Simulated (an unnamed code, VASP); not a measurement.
# HgSe: VASP beside the unnamed code

Wanted: the spread between two codes on one cell, functional and k mesh. The cell is taken from a series of VASP runs on this material, whose earlier steps may have relaxed, scaled or displaced it; both programs get it as it stands.

Method: plane waves, with VASP 6.6.1 beside it; band structure at HSE06, in the unnamed code.

### 1. The structure

It takes space group F-43m (No. 216, cubic). The conventional cell has a = 6.078 Å, b = 6.078 Å, c = 6.078 Å, α = 90.00°, β = 90.00°, γ = 90.00°. Nearest to Hg lie 4 Se at 2.63 Å. Nearest to Se lie 4 Hg at 2.63 Å. Farther neighbours and most contacts between anions are not listed.

As a file:

```
Hg Se
1.0
     0.00000    3.03900    3.03900
     3.03900    0.00000    3.03900
     3.03900    3.03900    0.00000
Hg Se
1 1
Cartesian
  0.0000 0.0000 0.0000
  1.5195 1.5195 1.5195
```

### 2. VASP: band structure, HSE06

Levels along a path test the potential and the projectors away from the mesh points.

Lines of VASP's logs that name or quote its potential files are left out.

The run reads the wave functions of an earlier VASP run, which isn't shown here.

The input, INCAR:

```
SYSTEM = HgSe
PREC = Accurate
ENCUT = 400
EDIFF = 1E-06
NELM = 100
ISMEAR = 0
SIGMA = 0.02
LREAL = .FALSE.
ALGO = Normal
LHFCALC = .TRUE.
AEXX = 0.25
GGA = PE
HFSCREEN = 0.2
LASPH = .TRUE.
NBANDS = 15
PRECFOCK = Fast
LORBIT = 11
LWAVE = .FALSE.
LCHARG = .FALSE.
KPAR = 4
ISIF = 2
```

The input, POSCAR:

```
HgSe
1.0
    0.0000000000      3.0390000000      3.0390000000
    3.0390000000      0.0000000000      3.0390000000
    3.0390000000      3.0390000000      0.0000000000
Hg Se
1 1
Direct
    0.0000000000      0.0000000000      0.0000000000
    0.2500000000      0.2500000000      0.2500000000
```

The input, KPOINTS:

```
Automatic mesh
0
Gamma
4 4 4
0 0 0
```

The input, KPOINTS_OPT:

```
Line mode
8
Line-mode
Reciprocal
  0.00000000   0.00000000   0.00000000 GAMMA
  0.50000000   0.00000000   0.50000000 X

  0.50000000   0.00000000   0.50000000 X
  0.50000000   0.25000000   0.75000000 W

  0.50000000   0.25000000   0.75000000 W
  0.37500000   0.37500000   0.75000000 K

  0.37500000   0.37500000   0.75000000 K
  0.00000000   0.00000000   0.00000000 GAMMA

  0.00000000   0.00000000   0.00000000 GAMMA
  0.50000000   0.50000000   0.50000000 L

  0.50000000   0.50000000   0.50000000 L
  0.62500000   0.25000000   0.62500000 U

  0.62500000   0.25000000   0.62500000 U
  0.50000000   0.25000000   0.75000000 W

  0.50000000   0.25000000   0.75000000 W
  0.50000000   0.50000000   0.50000000 L

  0.50000000   0.50000000   0.50000000 L
  0.37500000   0.37500000   0.75000000 K

  0.62500000   0.25000000   0.62500000 U
  0.50000000   0.00000000   0.50000000 X
```

PAW data sets: Hg and Se (PBE family, release 64).

On the command line:

```console
$ mpirun -np 4 vasp_std
```

Numbers of over 12 decimals in the logs are rounded to 6 here.

Output:

```text
[banner, memory and clock lines left out]
running    4 mpi-ranks, on    1 nodes
 distrk:  each k-point on    1 cores,    4 groups
 distr:  one band on    1 cores,    1 groups

 POSCAR found type information on POSCAR HgSe
 POSCAR found :  2 types and       2 ions
 LDA part: xc-table for (Slater+PW92), standard interpolation
 found WAVECAR, reading the header
 POSCAR, INCAR and KPOINTS ok, starting setup
 FFT: planning ... GRIDC
 FFT: planning ... GRID_SOFT
 FFT: planning ... GRID
 reading WAVECAR
 the WAVECAR file was read successfully
 initial charge from wavefunction
 entering main loop
       N       E                     dE             d eps       ncg     rms          rms(c)
DAV:   1    -0.520766551155E+01   -0.52077E+01   -0.45162E-01   240   0.780E+00    0.254E+00
DAV:   2    -0.521081055168E+01   -0.31450E-02   -0.47686E-02   268   0.243E+00    0.143E+00
DAV:   3    -0.520947195253E+01    0.13386E-02   -0.43515E-03   268   0.752E-01    0.877E-01
DAV:   4    -0.520913725274E+01    0.33470E-03   -0.43802E-04   268   0.194E-01    0.518E-01
DAV:   5    -0.520903604177E+01    0.10121E-03   -0.69958E-05   268   0.690E-02    0.306E-01
DAV:   6    -0.520901219609E+01    0.23846E-04   -0.20507E-05   268   0.370E-02    0.180E-01
DAV:   7    -0.520900993073E+01    0.22654E-05   -0.38080E-06   254   0.174E-02    0.106E-01
DAV:   8    -0.520901950046E+01   -0.95697E-05   -0.14381E-06   247   0.989E-03    0.625E-02
DAV:   9    -0.520904153262E+01   -0.22032E-04   -0.68510E-07   162   0.622E-03    0.378E-02
DAV:  10    -0.520908494108E+01   -0.43408E-04   -0.67591E-07   141   0.559E-03    0.268E-02
DAV:  11    -0.520916619992E+01   -0.81259E-04   -0.16590E-06   155   0.762E-03    0.312E-02
DAV:  12    -0.520930237507E+01   -0.13618E-03   -0.57834E-06   268   0.135E-02    0.472E-02
DAV:  13    -0.520944244551E+01   -0.14007E-03   -0.15804E-05   282   0.217E-02    0.587E-02
DAV:  14    -0.520945180867E+01   -0.93632E-05   -0.23742E-05   289   0.270E-02    0.476E-02
[...]
DAV:  32    -0.521070135638E+01    0.40911E-04   -0.85995E-07   183   0.538E-03    0.370E-03
DAV:  33    -0.521067012571E+01    0.31231E-04   -0.59531E-07   148   0.370E-03    0.168E-03
DAV:  34    -0.521064744701E+01    0.22679E-04   -0.46618E-07   155   0.239E-03    0.164E-03
DAV:  35    -0.521063188156E+01    0.15565E-04   -0.41557E-07   148   0.159E-03    0.245E-03
DAV:  36    -0.521062191049E+01    0.99711E-05   -0.39634E-07   155   0.131E-03    0.297E-03
DAV:  37    -0.521061620499E+01    0.57055E-05   -0.39235E-07   155   0.137E-03    0.316E-03
DAV:  38    -0.521061355279E+01    0.26522E-05   -0.38994E-07   155   0.151E-03    0.307E-03
DAV:  39    -0.521061298632E+01    0.56648E-06   -0.38117E-07   148   0.155E-03
   1 F= -.52106130E+01 E0= -.52106061E+01  d E =-.138692E-04
 Start KPOINTS_OPT (optional k-point list driver)
k-point batch [1-8\80]
       N       E                     dE             ncg
DAV:   1     0.155613549125E+03   -0.19170E+04      248
DAV:   2    -0.722044898197E+03   -0.87766E+03      261
DAV:   3    -0.764637204783E+03   -0.42592E+02      296
DAV:   4    -0.765151823247E+03   -0.51462E+00      310
DAV:   5    -0.765154166075E+03   -0.23428E-02      303
DAV:   6    -0.765154181264E+03   -0.15189E-04      289
DAV:   7    -0.765154181503E+03   -0.23921E-06      248
[...]
k-point batch [73-80\80]
       N       E                     dE             ncg
DAV:   1     0.129499982542E+03   -0.39597E+04      240
DAV:   2    -0.778533134375E+03   -0.90803E+03      275
DAV:   3    -0.819848108866E+03   -0.41315E+02      310
DAV:   4    -0.820276789908E+03   -0.42868E+00      324
DAV:   5    -0.820278827541E+03   -0.20376E-02      296
DAV:   6    -0.820278837485E+03   -0.99436E-05      296
DAV:   7    -0.820278837571E+03   -0.85900E-07      232
```

From OUTCAR (step 2):

```text
ion  position               nearest neighbor table
   1  0.000  0.000  0.000-   2 2.63   2 2.63   2 2.63   2 2.63
   2  0.250  0.250  0.250-   1 2.63   1 2.63   1 2.63   1 2.63

  LATTYP: Found a face centered cubic cell.
 ALAT       =     6.0780000000

 Subroutine GETGRP returns: Found 24 space group operations
 (whereof 24 operations were pure point group operations)

The static configuration has the point symmetry T_d .

 Found      8 irreducible k-points:

   k-points           NKPTS =      8   k-points in BZ     NKDIM =     64   number of bands    NBANDS=     15

   dimension x,y,z NGX =    28 NGY =   28 NGZ =   28
   dimension x,y,z NGXF=    56 NGYF=   56 NGZF=   56

   ENCUT  =  400.0 eV  29.40 Ry    5.42 a.u.   7.01  7.01  7.01*2*pi/ulx,y,z

   NELECT =      18.0000    total number of electrons

 k-points in reciprocal lattice and weights: Automatic mesh
   0.00000000  0.00000000  0.00000000       0.016
   0.25000000  0.00000000  0.00000000       0.125
   0.50000000  0.00000000  0.00000000       0.062
   0.25000000  0.25000000  0.00000000       0.094
   0.50000000  0.25000000  0.00000000       0.375
  -0.25000000  0.25000000  0.00000000       0.188
   0.50000000  0.50000000  0.00000000       0.047
  -0.25000000  0.50000000  0.25000000       0.094

  exchange ACFDT corr.  =         0.00000000  see jH, gK, PRB 81, 115126

 average (electrostatic) potential at core
       1 -36.0157       2 -52.7638

 E-fermi :   1.2497

 k-point     1 :       0.0000    0.0000    0.0000
  band No.  band energies     occupation
    ...
      5      -6.2266      2.00000
      6      -6.2260      2.00000
      7       1.0568      2.00000
      8       1.2036      1.99888
      9       1.2131      1.99036
     10       1.2857      0.01075
     11       7.6630      0.00000
     12       7.6641      0.00000
     13       7.6662      0.00000
     14      10.8703      0.00000
    ...

 k-point     2 :       0.2500    0.0000    0.0000
  band No.  band energies     occupation
    ...
      5      -6.2244      2.00000
      6      -6.2232      2.00000
      7      -2.2031      2.00000
      8       0.6528      2.00000
      9       0.6750      2.00000
     10       3.1160      0.00000
     11       7.5625      0.00000
     12       8.3124      0.00000
     13       8.3129      0.00000
     14      11.8319      0.00000
    ...

 k-point     3 :       0.5000    0.0000    0.0000
  band No.  band energies     occupation
    ...
      5      -6.1800      2.00000
      6      -5.8611      2.00000
      7      -4.6807      2.00000
      8       0.1545      2.00000
      9       0.1646      2.00000
     10       3.2084      0.00000
     11       8.4482      0.00000
     12       8.4500      0.00000
     13       9.3092      0.00000
     14      11.5508      0.00000
    ...

  Total        1.1764369      1.1764369      1.1764369     -0.0000000     -0.0000000      0.0000000
  in kB       33.5781769     33.5781769     33.5781769     -0.0000000     -0.0000000      0.0000000
  external PRESSURE =      33.5781769 kB  Pullay stress =       0.0000000 kB

  energy-cutoff  :      400.00
  volume of cell :       56.13
      direct lattice vectors                 reciprocal lattice vectors
     0.000000000  3.039000000  3.039000000    -0.164527805  0.164527805  0.164527805
     3.039000000  0.000000000  3.039000000     0.164527805 -0.164527805  0.164527805
     3.039000000  3.039000000  0.000000000     0.164527805  0.164527805 -0.164527805

 POSITION                                       TOTAL-FORCE (eV/Angst)
 -----------------------------------------------------------------------------------
      0.00000      0.00000      0.00000         0.000000      0.000000      0.000000
      1.51950      1.51950      1.51950        -0.000000     -0.000000     -0.000000
 -----------------------------------------------------------------------------------
    total drift:                                0.020976      0.048909      0.022256

  FREE ENERGIE OF THE ION-ELECTRON SYSTEM (eV)
  ---------------------------------------------------
  free  energy   TOTEN  =        -5.2106129863 eV

  energy  without entropy=       -5.2105991171  energy(sigma->0) =       -5.21060605

 total charge
# of ion       s       p       d       tot
------------------------------------------
    1        0.666   0.418   9.427  10.511
    2        1.466   2.382   0.033   3.882
--------------------------------------------------
tot          2.132   2.800   9.460  14.393

[... 3 further parts left out ...]
```

The k-mesh is coarse for exact exchange; levels may shift by about 0.1 eV on a finer one.

(Part 1 of 2 ends here.)

[Lines on the potential files, build, host, timing and source positions are cut from VASP's logs without a mark.]

[Logs are printed without paths, hosts, clocks, repeated set-up lines and the standing remarks that a program may print on its own settings, such as how far it seeks lower states.]

[Hosts, paths, dates, database ids (printed as entryN), source tags and the programs' standing remarks are cut or masked in the printed files.]
